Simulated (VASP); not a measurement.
## SbAs: cell size and functional

Which functional gives which lattice for SbAs? The starting structure is a computed structure from the Materials Project.

Calculated with VASP 6.6.1; Kohn-Sham DFT with plane waves and PAW; PBEsol, LDA, PBE, PBEsol + D3(BJ), r2SCAN, r2SCAN + rVV10, rev-vdW-DF2 and AM05.

### 1. The starting structure

The structure is trigonal, space group R3m (No. 160). Conventional cell: a = 4.065 Å, b = 4.065 Å, c = 11.150 Å, α = 90.00°, β = 90.00°, γ = 120.00°. Sb has 6 As at 2.73 to 3.30 Å nearest. Nearest to As lie 6 Sb at 2.73 to 3.30 Å. Farther neighbours are not listed.

Coordinates:

```cif
data_structure
_symmetry_space_group_name_H-M 'R3m:H'
_symmetry_Int_Tables_number 160
_cell_length_a 4.0654
_cell_length_b 4.0654
_cell_length_c 11.1498
_cell_angle_alpha 90.000
_cell_angle_beta 90.000
_cell_angle_gamma 120.000
_cell_volume 159.59
loop_
_atom_site_label
_atom_site_type_symbol
_atom_site_symmetry_multiplicity
_atom_site_Wyckoff_symbol
_atom_site_fract_x
_atom_site_fract_y
_atom_site_fract_z
_atom_site_occupancy
Sb1 Sb 3 a 0.00000 0.00000 0.22910 1
As1 As 3 a 0.66667 0.33333 0.10423 1
```

### 2. Relaxation with PBEsol

PBEsol restores the gradient expansion of exchange and is tuned for the cells of solids. This run starts from the cell of an earlier relaxation, which isn't shown; the restart sets up the plane waves anew.

File INCAR:

```
SYSTEM = SbAs
PREC = Accurate
ENCUT = 450
EDIFF = 1E-06
NELM = 100
ISMEAR = 0
SIGMA = 0.03
LREAL = .FALSE.
ALGO = Normal
GGA = PS
LORBIT = 11
LWAVE = .FALSE.
LCHARG = .FALSE.
KPAR = 2
IBRION = 2
NSW = 50
ISIF = 3
EDIFFG = -0.01
```

File POSCAR:

```
SbAs
1.0
    2.0265770393      1.1700447992      3.5425629703
   -2.0265770393      1.1700447992      3.5425629703
    0.0000000000     -2.3400895983      3.5425629703
Sb As
1 1
Direct
    0.7671567902      0.7671567902      0.7671567902
    0.2328452098      0.2328452098      0.2328452098
```

File KPOINTS:

```
Automatic mesh
0
Gamma
6 6 6
0 0 0
```

Potentials, in the order of the species: Sb and As (PBE family, release 64).

Run with:

```
> mpirun -np 2 vasp_std
```

The program printed:

```text
[banner, memory and clock lines left out]
running    2 mpi-ranks, on    1 nodes
 distrk:  each k-point on    1 cores,    2 groups
 distr:  one band on    1 cores,    1 groups

 POSCAR found type information on POSCAR SbAs
 POSCAR found :  2 types and       2 ions
|                                                                             |
|               ----> ADVICE to this user running VASP <----                  |
|                                                                             |
|     You enforced a specific xc type in the INCAR file but a different       |
|     [... a line on the potential file left out ...]
|     I HOPE YOU KNOW WHAT YOU ARE DOING!                                     |
|                                                                             |

 LDA part: xc-table for (Slater+PW92), standard interpolation
 POSCAR, INCAR and KPOINTS ok, starting setup
 FFT: planning ... GRIDC
 FFT: planning ... GRID_SOFT
 FFT: planning ... GRID
 WAVECAR not read
 entering main loop
       N       E                     dE             d eps       ncg     rms          rms(c)
DAV:   1     0.315803998199E+02    0.31580E+02   -0.37607E+03   576   0.807E+02
DAV:   2    -0.836388424276E+01   -0.39944E+02   -0.38998E+02   824   0.123E+02
DAV:   3    -0.978491326456E+01   -0.14210E+01   -0.14160E+01   673   0.283E+01
DAV:   4    -0.979481615482E+01   -0.99029E-02   -0.99007E-02   748   0.275E+00
DAV:   5    -0.979488132104E+01   -0.65166E-04   -0.65165E-04   647   0.208E-01    0.313E+00
DAV:   6    -0.973034260863E+01    0.64539E-01   -0.22036E-01   629   0.197E+00    0.191E+00
DAV:   7    -0.972428877143E+01    0.60538E-02   -0.32162E-02   648   0.105E+00    0.638E-01
DAV:   8    -0.972287186926E+01    0.14169E-02   -0.38941E-03   588   0.355E-01    0.914E-02
DAV:   9    -0.972284726163E+01    0.24608E-04   -0.56254E-04   627   0.157E-01    0.452E-02
DAV:  10    -0.972284780910E+01   -0.54748E-06   -0.25731E-05   631   0.394E-02    0.225E-02
DAV:  11    -0.972284694915E+01    0.85995E-06   -0.17699E-05   607   0.203E-02    0.386E-03
DAV:  12    -0.972284670727E+01    0.24188E-06   -0.15415E-06   300   0.877E-03
   1 F= -.97228467E+01 E0= -.97226116E+01  d E =-.972285E+01
 curvature:   0.00 expect dE= 0.000E+00 dE for cont linesearch  0.000E+00
 trial: gam= 0.00000 g(F)=  0.802E-06 g(S)=  0.117E-04 ort = 0.000E+00 (trialstep = 0.100E+01)
 search vector abs. value=  0.125E-04
 reached required accuracy - stopping structural energy minimisation
```

Run time: 7 s. Hardware: 2 MPI ranks of Intel Xeon Platinum 8375C at 2.90GHz (Ice Lake), shared host; peak memory 0.32 GiB.

The logs omit lines about the potential files and the build; timing stands in the text.

Parts of OUTCAR (step 2):

```text
ion  position               nearest neighbor table
   1  0.767  0.767  0.767-   2 2.73   2 2.73   2 2.73   2 3.17   2 3.17   2 3.17
   2  0.233  0.233  0.233-   1 2.73   1 2.73   1 2.73   1 3.17   1 3.17   1 3.17

  LATTYP: Found a trigonal (rhomboedric) cell.
 ALAT       =     4.2456768279
 COS(alpha) =     0.5443174852

 Subroutine GETGRP returns: Found  6 space group operations
 (whereof  6 operations were pure point group operations)

The static configuration has the point symmetry C_3v.

 Found     32 irreducible k-points:

   k-points           NKPTS =     32   k-points in BZ     NKDIM =     32   number of bands    NBANDS=      9

   dimension x,y,z NGX =    30 NGY =   30 NGZ =   30
   dimension x,y,z NGXF=    60 NGYF=   60 NGZF=   60

   ENCUT  =  450.0 eV  33.07 Ry    5.75 a.u.   7.34  7.34  7.34*2*pi/ulx,y,z

   NELECT =      10.0000    total number of electrons

 k-points in reciprocal lattice and weights: Automatic mesh
   0.00000000  0.00000000  0.00000000       0.005
   0.16666667  0.00000000  0.00000000       0.028
   0.33333333  0.00000000  0.00000000       0.028
   0.50000000  0.00000000  0.00000000       0.014
   0.16666667  0.16666667  0.00000000       0.028
   0.33333333  0.16666667  0.00000000       0.056
   0.50000000  0.16666667 -0.00000000       0.056
  -0.33333333  0.16666667  0.00000000       0.056
  -0.16666667  0.16666667  0.00000000       0.028
[...]
-0.33333333  0.50000000  0.33333333       0.028
   0.50000000  0.50000000  0.50000000       0.005

 average (electrostatic) potential at core
       1 -86.3506       2 -48.2412

 E-fermi :   6.6378

 k-point     1 :       0.0000    0.0000    0.0000
  band No.  band energies     occupation
      1      -7.2625      2.00000
      2       1.4157      2.00000
      3       4.4211      2.00000
      4       4.6949      2.00000
      5       4.6949      2.00000
      6       8.9292      0.00000
      7       9.7059      0.00000
      8       9.7059      0.00000
      9      12.3044      0.00000

 k-point     2 :       0.1667    0.0000    0.0000
  band No.  band energies     occupation
      1      -6.9324      2.00000
      2       0.1869      2.00000
      3       4.4440      2.00000
      4       4.6087      2.00000
      5       5.1229      2.00000
      6       8.6293      0.00000
      7       8.9110      0.00000
      8       8.9821      0.00000
      9      11.6391      0.00000

 k-point     3 :       0.3333    0.0000    0.0000
  band No.  band energies     occupation
      1      -5.9800      2.00000
      2      -1.9782      2.00000
      3       4.4814      2.00000
      4       4.4978      2.00000
      5       5.6692      2.00000
      6       7.3896      0.00000
      7       7.6230      0.00000
      8       7.8047      0.00000
      9      12.8099      0.00000

  Total        0.0071309      0.0071309     -0.0195394      0.0000000     -0.0000000      0.0000000
  in kB        0.2266840      0.2266840     -0.6211368      0.0000000     -0.0000000      0.0000000
  external PRESSURE =      -0.0559230 kB  Pullay stress =       0.0000000 kB

  energy-cutoff  :      450.00
  volume of cell :       50.40
      direct lattice vectors                 reciprocal lattice vectors
     2.026577039  1.170044799  3.542562970     0.246721437  0.142444688  0.094093834
    -2.026577039  1.170044799  3.542562970    -0.246721437  0.142444688  0.094093834
     0.000000000 -2.340089598  3.542562970     0.000000000 -0.284889377  0.094093834

 POSITION                                       TOTAL-FORCE (eV/Angst)
 -----------------------------------------------------------------------------------
      0.00000      0.00000      8.15310         0.000000      0.000000      0.002883
      0.00000      0.00000      2.47461         0.000000     -0.000000     -0.002883
 -----------------------------------------------------------------------------------
    total drift:                                0.000000      0.000000     -0.000078

  FREE ENERGIE OF THE ION-ELECTRON SYSTEM (eV)
  ---------------------------------------------------
  free  energy   TOTEN  =        -9.7228467073 eV

  energy  without entropy=       -9.7223765493  energy(sigma->0) =       -9.72261163

 reached required accuracy - stopping structural energy minimisation

 total charge
# of ion       s       p       d       tot
------------------------------------------
    1        1.227   1.100   0.046   2.373
    2        1.297   1.378   0.038   2.714
--------------------------------------------------
tot          2.525   2.478   0.083   5.086

[... 3 further parts left out ...]
```

The run shows no gap at this level; if that holds and bands cross the Fermi level widely, this k-mesh is coarse for it. The PAW data sets were made with PBE, which is usual practice but a small mismatch for other functionals. The run keeps the 6 symmetry operations of its start, so it cannot find a distortion of lower symmetry.

With PBEsol the relaxed cell holds 25.200 Å³ an atom, -5.26 % against the starting cell, with a = 4.053 Å and c = 10.628 Å.

### 3. Relaxation with LDA

LDA, the lowest rung, knows the local density alone. This run starts from the cell of an earlier relaxation, which isn't shown; the restart sets up the plane waves anew.

INCAR, as its differences from that of step 2:

```diff
@@ -9,3 +9,3 @@
 ALGO = Normal
-GGA = PS
+GGA = CA
 LORBIT = 11
```

File POSCAR:

```
SbAs
1.0
    2.0155243918      1.1636635502      3.5102778598
   -2.0155243918      1.1636635502      3.5102778598
    0.0000000000     -2.3273271004      3.5102778598
Sb As
1 1
Direct
    0.7669823752      0.7669823752      0.7669823752
    0.2330196248      0.2330196248      0.2330196248
```

KPOINTS is that of step 2.

PAW data sets: Sb and As (LDA family, release 64).

Run with:

```
> mpirun -np 2 vasp_std
```

The program printed:

```text
[banner, memory and clock lines left out]
running    2 mpi-ranks, on    1 nodes
[...]
LDA part: xc-table for (Slater(with rela. corr.)+CA(PZ))
 , standard interpolation
 POSCAR, INCAR and KPOINTS ok, starting setup
[...]
entering main loop
       N       E                     dE             d eps       ncg     rms          rms(c)
DAV:   1     0.328937165793E+02    0.32894E+02   -0.35323E+03   576   0.788E+02
DAV:   2    -0.893254335974E+01   -0.41826E+02   -0.40854E+02   873   0.123E+02
DAV:   3    -0.103373038409E+02   -0.14048E+01   -0.14034E+01   721   0.288E+01
DAV:   4    -0.103459681510E+02   -0.86643E-02   -0.86629E-02   657   0.261E+00
[...]
DAV:  10    -0.102590418576E+02   -0.30651E-06   -0.25869E-05   627   0.398E-02    0.244E-02
DAV:  11    -0.102590414257E+02    0.43186E-06   -0.16507E-05   595   0.186E-02    0.411E-03
DAV:  12    -0.102590413226E+02    0.10314E-06   -0.14025E-06   293   0.845E-03
   1 F= -.10259041E+02 E0= -.10258806E+02  d E =-.102590E+02
[...]
reached required accuracy - stopping structural energy minimisation
```

Run time: 7.8 s. Hardware: 2 MPI ranks; peak memory 0.28 GiB; 14 s of CPU time.

From OUTCAR (step 3):

```text
  Total        0.0003570      0.0003570     -0.0056861     -0.0000000      0.0000000      0.0000000
  in kB        0.0115789      0.0115789     -0.1844247     -0.0000000      0.0000000      0.0000000
  external PRESSURE =      -0.0537557 kB  Pullay stress =       0.0000000 kB

 POSITION                                       TOTAL-FORCE (eV/Angst)
 -----------------------------------------------------------------------------------
      0.00000      0.00000      8.07696         0.000000      0.000000     -0.003335
      0.00000      0.00000      2.45389         0.000000     -0.000000      0.003335
 -----------------------------------------------------------------------------------
    total drift:                               -0.000000     -0.000000     -0.000296

  FREE ENERGIE OF THE ION-ELECTRON SYSTEM (eV)
  ---------------------------------------------------
  free  energy   TOTEN  =       -10.2590413226 eV

  energy  without entropy=      -10.2585711646  energy(sigma->0) =      -10.25880624

[... 2 parts as in an earlier step ...]

[... 2 further parts left out ...]
[key lines of the parts left out:]
E-fermi :   6.9507
```

With LDA the relaxed cell holds 24.699 Å³ an atom, -7.14 % against the starting cell, with a = 4.031 Å and c = 10.531 Å. That is -1.99 % from PBEsol.

### 4. Relaxation with PBE

PBE, the usual starting point, adds the gradient of the density.

INCAR, as its differences from that of step 3:

```diff
@@ -9,3 +9,3 @@
 ALGO = Normal
-GGA = CA
+GGA = PE
 LORBIT = 11
```

File POSCAR:

```
SbAs
1.0
    2.0327141219      1.1735880455      3.7165943000
   -2.0327141219      1.1735880455      3.7165943000
    0.0000000000     -2.3471760909      3.7165943000
Sb As
1 1
Direct
    0.7709015900      0.7709015900      0.7709015900
    0.2291004100      0.2291004100      0.2291004100
```

KPOINTS is that of step 3.

Potentials, in the order of the species: Sb and As (PBE family, release 64).

Run with:

```
> mpirun -np 2 vasp_std
```

The program printed:

```text
[banner, memory and clock lines left out]
running    2 mpi-ranks, on    1 nodes
[...]
LDA part: xc-table for (Slater+PW92), standard interpolation
 POSCAR, INCAR and KPOINTS ok, starting setup
[...]
entering main loop
       N       E                     dE             d eps       ncg     rms          rms(c)
DAV:   1     0.349891097872E+02    0.34989E+02   -0.36560E+03   576   0.794E+02
DAV:   2    -0.727801265589E+01   -0.42267E+02   -0.41402E+02   824   0.122E+02
DAV:   3    -0.891077297954E+01   -0.16328E+01   -0.16302E+01   694   0.297E+01
DAV:   4    -0.892346150869E+01   -0.12689E-01   -0.12686E-01   686   0.301E+00
[...]
DAV:  10    -0.885897555958E+01   -0.98352E-05   -0.36656E-05   663   0.462E-02    0.238E-02
DAV:  11    -0.885898037630E+01   -0.48167E-05   -0.27392E-05   587   0.294E-02    0.431E-03
DAV:  12    -0.885898036935E+01    0.69524E-08   -0.19935E-06   381   0.102E-02
   1 F= -.88589804E+01 E0= -.88587453E+01  d E =-.885898E+01
[... from here on, the cycles between the ionic steps are left out ...]
   2 F= -.88614830E+01 E0= -.88612478E+01  d E =-.250262E-02
   3 F= -.88631054E+01 E0= -.88628704E+01  d E =-.412507E-02
   4 F= -.88636432E+01 E0= -.88634081E+01  d E =-.537751E-03
   5 F= -.88642459E+01 E0= -.88640106E+01  d E =-.114045E-02
   6 F= -.88644272E+01 E0= -.88641920E+01  d E =-.181346E-03
   7 F= -.88644534E+01 E0= -.88642182E+01  d E =-.207513E-03
   8 F= -.88644484E+01 E0= -.88642132E+01  d E =0.505385E-05
   9 F= -.88644656E+01 E0= -.88642304E+01  d E =-.121608E-04
[...]
reached required accuracy - stopping structural energy minimisation
```

The job ended after 35 s (2 MPI ranks; peak memory 0.33 GiB; 68 s of CPU time).

Parts of OUTCAR (step 4):

```text
  Total        0.0006067      0.0006067      0.0098612      0.0000000      0.0000000     -0.0000000
  in kB        0.0181545      0.0181545      0.2950820      0.0000000      0.0000000     -0.0000000
  external PRESSURE =       0.1104637 kB  Pullay stress =       0.0000000 kB

 POSITION                                       TOTAL-FORCE (eV/Angst)
 -----------------------------------------------------------------------------------
     -0.00000      0.00000      8.47189         0.000000     -0.000000     -0.001849
     -0.00000      0.00000      2.53407        -0.000000      0.000000      0.001849
 -----------------------------------------------------------------------------------
    total drift:                                0.000000     -0.000000     -0.000290

  FREE ENERGIE OF THE ION-ELECTRON SYSTEM (eV)
  ---------------------------------------------------
  free  energy   TOTEN  =        -8.8644655712 eV

  energy  without entropy=       -8.8639952796  energy(sigma->0) =       -8.86423043

[... 2 parts as in an earlier step ...]

[... 2 further parts left out ...]
[key lines of the parts left out:]
E-fermi :   5.9889
```

Logs of long relaxations may skip ionic steps without a mark.

With PBE the relaxed cell holds 26.771 Å³ an atom, +0.65 % against the starting cell, with a = 4.105 Å and c = 11.006 Å. That is +6.23 % from PBEsol.

### 5. Relaxation with PBEsol + D3(BJ)

D3 with Becke-Johnson damping keeps a finite attraction at short range. This run starts from the cell of an earlier relaxation, which isn't shown; the restart sets up the plane waves anew.

INCAR, as its differences from that of step 4:

```diff
@@ -9,3 +9,4 @@
 ALGO = Normal
-GGA = PE
+GGA = PS
+IVDW = 12
 LORBIT = 11
```

File POSCAR:

```
SbAs
1.0
    2.0035222464      1.1567341083      3.4342385078
   -2.0035222464      1.1567341083      3.4342385078
    0.0000000000     -2.3134682165      3.4342385078
Sb As
1 1
Direct
    0.7645282184      0.7645282184      0.7645282184
    0.2354737816      0.2354737816      0.2354737816
```

KPOINTS is that of step 4.

Run with:

```
> mpirun -np 2 vasp_std
```

The program printed:

```text
[banner, memory and clock lines left out]
running    2 mpi-ranks, on    1 nodes
[...]
[... a notice as in an earlier step ...]

 LDA part: xc-table for (Slater+PW92), standard interpolation
 POSCAR, INCAR and KPOINTS ok, starting setup
[...]
entering main loop
       N       E                     dE             d eps       ncg     rms          rms(c)
DAV:   1     0.348385061039E+02    0.34839E+02   -0.37015E+03   576   0.806E+02
DAV:   2    -0.799422591332E+01   -0.42833E+02   -0.41110E+02   815   0.123E+02
DAV:   3    -0.975840969762E+01   -0.17642E+01   -0.17301E+01   741   0.304E+01
DAV:   4    -0.977171284247E+01   -0.13303E-01   -0.13300E-01   680   0.285E+00
[...]
DAV:  10    -0.969788695104E+01    0.18921E-06   -0.23740E-05   626   0.385E-02    0.227E-02
DAV:  11    -0.969788557060E+01    0.13804E-05   -0.16434E-05   613   0.198E-02    0.391E-03
DAV:  12    -0.969788531410E+01    0.25649E-06   -0.13393E-06   295   0.842E-03
   1 F= -.10584682E+02 E0= -.10584439E+02  d E =-.105847E+02
[...]
reached required accuracy - stopping structural energy minimisation
```

Wall time 8 s (2 MPI ranks); peak memory 0.33 GiB.

Parts of OUTCAR (step 5):

```text
 Edisp (eV)   -0.88680

  Total       0.00176     0.00176    -0.00788     0.00000    -0.00000     0.00000
  in kB       0.05920     0.05920    -0.26454     0.00000    -0.00000     0.00000
  external pressure =       -0.05 kB  Pullay stress =        0.00 kB

 POSITION                                       TOTAL-FORCE (eV/Angst)
 -----------------------------------------------------------------------------------
      0.00000      0.00000      7.87672         0.000000     -0.000000     -0.004424
      0.00000      0.00000      2.42602         0.000000      0.000000      0.004424
 -----------------------------------------------------------------------------------
    total drift:                                0.000000      0.000000     -0.000350

  FREE ENERGIE OF THE ION-ELECTRON SYSTEM (eV)
  ---------------------------------------------------
  free  energy   TOTEN  =       -10.5846823265 eV

  energy  without entropy=      -10.5841957325  energy(sigma->0) =      -10.58443903

[... 2 parts as in an earlier step ...]

[... 2 further parts left out ...]
[key lines of the parts left out:]
E-fermi :   7.3809
```

With PBEsol + D3(BJ) the relaxed cell holds 23.877 Å³ an atom, -10.23 % against the starting cell, with a = 4.007 Å and c = 10.303 Å. That is -5.25 % from PBEsol.

(Part 1 of 2 ends here.)

[Lines on the potential files, build, host, timing and source positions are cut from VASP's logs without a mark.]

[Logs are printed without paths, hosts, clocks, repeated set-up lines and the standing remarks that a program may print on its own settings, such as how far it seeks lower states.]

[Hosts, paths, dates, database ids (printed as entryN), source tags and the programs' standing remarks are cut or masked in the printed files.]
